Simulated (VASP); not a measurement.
# VRu (R3m) in VASP: notebook, part 2 of 2

VASP 6.6.1. Earlier steps stand in the parts before.

### 3 Single point, PBEsol, collinear spin, ferromagnetic start (shortest bond scaled by 0.94)

The input, INCAR:

```
ALGO = Normal
EDIFF = 1E-6
ENCUT = 520
GGA = PS
ISIF = 2
ISMEAR = -1
ISPIN = 2
LASPH = T
LCHARG = F
LMAXMIX = 4
LORBIT = 11
LREAL = F
LWAVE = F
MAGMOM = 1.5 0
NBANDS = 24
NELM = 150
PREC = Accurate
SIGMA = 0.05
```

The input, KPOINTS:

```
k-points
0
Gamma
  10 10 10
```

The input, POSCAR:

```
VRu
1.0
    2.9900000000      0.0000000000      0.0000000000
    0.0000000000      2.9900000000      0.0000000000
    0.0000000000      0.0000000000      2.9900000000
V Ru
1 1
Direct
    0.4850000000      0.4850000000      0.4850000000
    0.0150000000      0.0150000000      0.0150000000
```

Potentials or basis: VASP PAW PBE potentials, release 64 (V_sv, Ru_pv).

On the command line:

```
> cat potpaw_PBE.64/V_sv/POTCAR potpaw_PBE.64/Ru_pv/POTCAR > POTCAR
> mpirun -np 1 vasp_std > vasp.out
```

OUTCAR:

```text
EDIFF = 1E-6
   ENCUT = 520
   GGA = PS
   ISIF = 2
   ISMEAR = -1
   ISPIN = 2
   LASPH = T
   LORBIT = 11
   LREAL = F
   NELM = 150
   PREC = Accurate

 ion  position               nearest neighbor table
   1  0.485  0.485  0.485-   2 2.43   2 2.54   2 2.54   2 2.54   2 2.65   2 2.65   2 2.65   2 2.74

   2  0.015  0.015  0.015-   1 2.43   1 2.54   1 2.54   1 2.54   1 2.65   1 2.65   1 2.65   1 2.74

  LATTYP: Found a simple cubic cell.
 ALAT       =     2.9900000000

  Lattice vectors:

 A1 = (   2.9900000000,   0.0000000000,   0.0000000000)
 A2 = (   0.0000000000,   2.9900000000,   0.0000000000)
 A3 = (   0.0000000000,   0.0000000000,   2.9900000000)

Analysis of symmetry for initial positions (statically):
=====================================================================
 Subroutine PRICEL returns:
 Original cell was already a primitive cell.

 Routine SETGRP: Setting up the symmetry group for a
 simple cubic supercell.

 Subroutine GETGRP returns: Found  6 space group operations
 (whereof  6 operations were pure point group operations)
 out of a pool of 48 trial point group operations.
[... 841 lines left out ...]
  band No.  band energies     occupation
      1     -52.5549      1.00000
      2     -31.2128      1.00000
      3     -31.1800      1.00000
      4     -31.1800      1.00000
      5     -26.3988      1.00000
      6     -26.3988      1.00000
[... 637 lines left out ...]
     23      27.2499      0.00000
     24      27.9692      0.00000

 [... further k-points ...]
[... 5 lines left out ...]
  --------------------------------------------------------------------------------------
  -------------------------------------------------------------------------------------
  Total       -0.5598756     -0.5598756     -0.5598756      0.0811982      0.0811982      0.0811982
  in kB      -33.5574209    -33.5574209    -33.5574209      4.8667972      4.8667972      4.8667972
  external PRESSURE =     -33.5574209 kB  Pullay stress =       0.0000000 kB

 VOLUME and BASIS-vectors are now :
 -----------------------------------------------------------------------------
  energy-cutoff  :      520.00
  volume of cell :       26.73
      direct lattice vectors                 reciprocal lattice vectors
     2.990000000  0.000000000  0.000000000     0.334448161  0.000000000  0.000000000
     0.000000000  2.990000000  0.000000000     0.000000000  0.334448161  0.000000000
     0.000000000  0.000000000  2.990000000     0.000000000  0.000000000  0.334448161

 POSITION                                       TOTAL-FORCE (eV/Angst)
 -----------------------------------------------------------------------------------
      1.45015      1.45015      1.45015         0.207636      0.207636      0.207636
      0.04485      0.04485      0.04485        -0.207636     -0.207636     -0.207636
 -----------------------------------------------------------------------------------
    total drift:                                0.000049      0.000049      0.000051

  FREE ENERGIE OF THE ION-ELECTRON SYSTEM (eV)
  ---------------------------------------------------
  free  energy   TOTEN  =       -20.2193168770 eV

  energy  without entropy=      -20.1962917797  energy(sigma->0) =      -20.20780433

 total charge

# of ion       s       p       d       tot
------------------------------------------
    1        2.337   6.266   3.030  11.634
    2        0.415   6.304   6.017  12.736
--------------------------------------------------
tot          2.752  12.571   9.047  24.370

 magnetization (x)

# of ion       s       p       d       tot
------------------------------------------
    1       -0.000  -0.000  -0.000  -0.000
    2        0.000  -0.000   0.000   0.000
--------------------------------------------------
tot         -0.000  -0.000  -0.000  -0.000
```

Wall time 91 s (1 thread of AMD EPYC 9R45 (Zen 5), shared host); peak memory 0.2 GiB.

What came out:

* Free energy: -20.2193 eV
* Pressure: -3.4 GPa
* Largest force: 0.360 eV/Å
* Net moment: 0.00 μB per cell
* Valence electrons inside the program's atomic spheres: V 11.63; Ru 12.74

Forces in eV/Å, atoms in the order of the input:
```
V    0.208  0.208  0.208
Ru  -0.208 -0.208 -0.208
```

Levels at points of the mesh, in eV from the Fermi level:
Spin up:
```tsv
k point	band 10	band 11	band 12	band 13	band 14	band 15	band 16	band 17
(0.00, 0.00, 0.00)	-5.76	-2.21	-2.05	-2.05	0.62	0.62	2.19	2.19
(0.50, 0.00, 0.00)	-3.84	-2.67	-2.35	-1.34	-1.26	-0.23	-0.05	0.91
(0.50, 0.50, 0.00)	-3.80	-3.77	0.11	0.18	0.69	0.83	1.33	1.58
(0.50, 0.50, 0.50)	-4.24	-2.15	-2.15	-2.09	0.27	0.27	1.65	1.65
```
Spin down:
```
           k point  band 11  band 12  band 13  band 14  band 15  band 16
(0.00, 0.00, 0.00)    -2.21    -2.05    -2.05     0.62     0.62     2.19
(0.50, 0.00, 0.00)    -2.67    -2.35    -1.34    -1.26    -0.23    -0.05
(0.50, 0.50, 0.00)    -3.77     0.11     0.18     0.69     0.83     1.33
(0.50, 0.50, 0.50)    -2.15    -2.15    -2.09     0.27     0.27     1.65
```

Caveat: the cell differs from its parent crystal (shortest bond scaled by 0.94); the PAW data sets were made with another functional, which shifts forces and pressure a little.

### 4 Single point, PBEsol, collinear spin, ferromagnetic start (shortest bond scaled by 0.88)

The input, INCAR:

```
SYSTEM = VRu
ALGO = Normal
EDIFF = 1E-6
ENCUT = 520
GGA = PS
ISIF = 2
ISMEAR = -1
ISPIN = 2
LASPH = .True.
LCHARG = .False.
LMAXMIX = 4
LORBIT = 11
LREAL = .False.
LWAVE = .False.
MAGMOM = 1.5 0
NBANDS = 24
NELM = 150
PREC = Accurate
SIGMA = 0.05
```

The input, KPOINTS:

```
k-points
0
Gamma
  10 10 10
  0 0 0
```

The input, POSCAR:

```
VRu
1.0
    2.9900000000      0.0000000000      0.0000000000
    0.0000000000      2.9900000000      0.0000000000
    0.0000000000      0.0000000000      2.9900000000
V Ru
1 1
Direct
    0.4700000000      0.4700000000      0.4700000000
    0.0300000000      0.0300000000      0.0300000000
```

On the command line:

```
> cat potpaw_PBE.64/V_sv/POTCAR potpaw_PBE.64/Ru_pv/POTCAR > POTCAR
> mpirun -np 1 vasp_std > vasp.out
```

It took 67 s on 1 thread of AMD EPYC 9R45 (Zen 5), shared host; peak memory 0.2 GiB.

It converged, with:

| Property | Result |
| --- | --- |
| Free energy | -20.0709 eV |
| Pressure | 2.5 GPa |
| Largest force | 1.747 eV/Å |
| Net moment | 0.00 μB per cell |
| Valence electrons inside the program's atomic spheres | V 11.71; Ru 12.79 |

Forces on the atoms (eV/Å):
```
V    1.009  1.009  1.009
Ru  -1.009 -1.009 -1.009
```

Stress tensor (GPa, compression positive):
```
2.51 3.25 3.25
3.25 2.51 3.25
3.25 3.25 2.51
```

Levels at points of the mesh, in eV from the Fermi level:
Spin up:
```tsv
k point	band 11	band 12	band 13	band 14	band 15	band 16
(0.00, 0.00, 0.00)	-2.48	-1.87	-1.87	0.54	0.54	1.97
(0.50, 0.00, 0.00)	-3.06	-2.52	-1.68	-0.63	0.25	0.38
(0.50, 0.50, 0.00)	-3.64	-0.18	0.12	0.61	0.90	1.68
(0.50, 0.50, 0.50)	-2.06	-2.06	-1.85	0.25	0.25	1.72
```
Spin down:
```
           k point  band 9  band 10  band 11  band 12  band 13  band 14  band 15  band 16  band 17  band 18
(0.00, 0.00, 0.00)   -5.74    -5.74    -2.48    -1.87    -1.87     0.54     0.54     1.97     1.97     2.77
(0.50, 0.00, 0.00)   -4.59    -3.77    -3.06    -2.52    -1.68    -0.63     0.25     0.38     1.21     1.53
(0.50, 0.50, 0.00)   -5.44    -3.77    -3.64    -0.18     0.12     0.61     0.90     1.68     2.03     2.59
(0.50, 0.50, 0.50)   -4.24    -4.13    -2.06    -2.06    -1.85     0.25     0.25     1.72     1.72     7.32
```

Caveat: the cell differs from its parent crystal (shortest bond scaled by 0.88); the PAW data sets were made with another functional, which shifts forces and pressure a little.
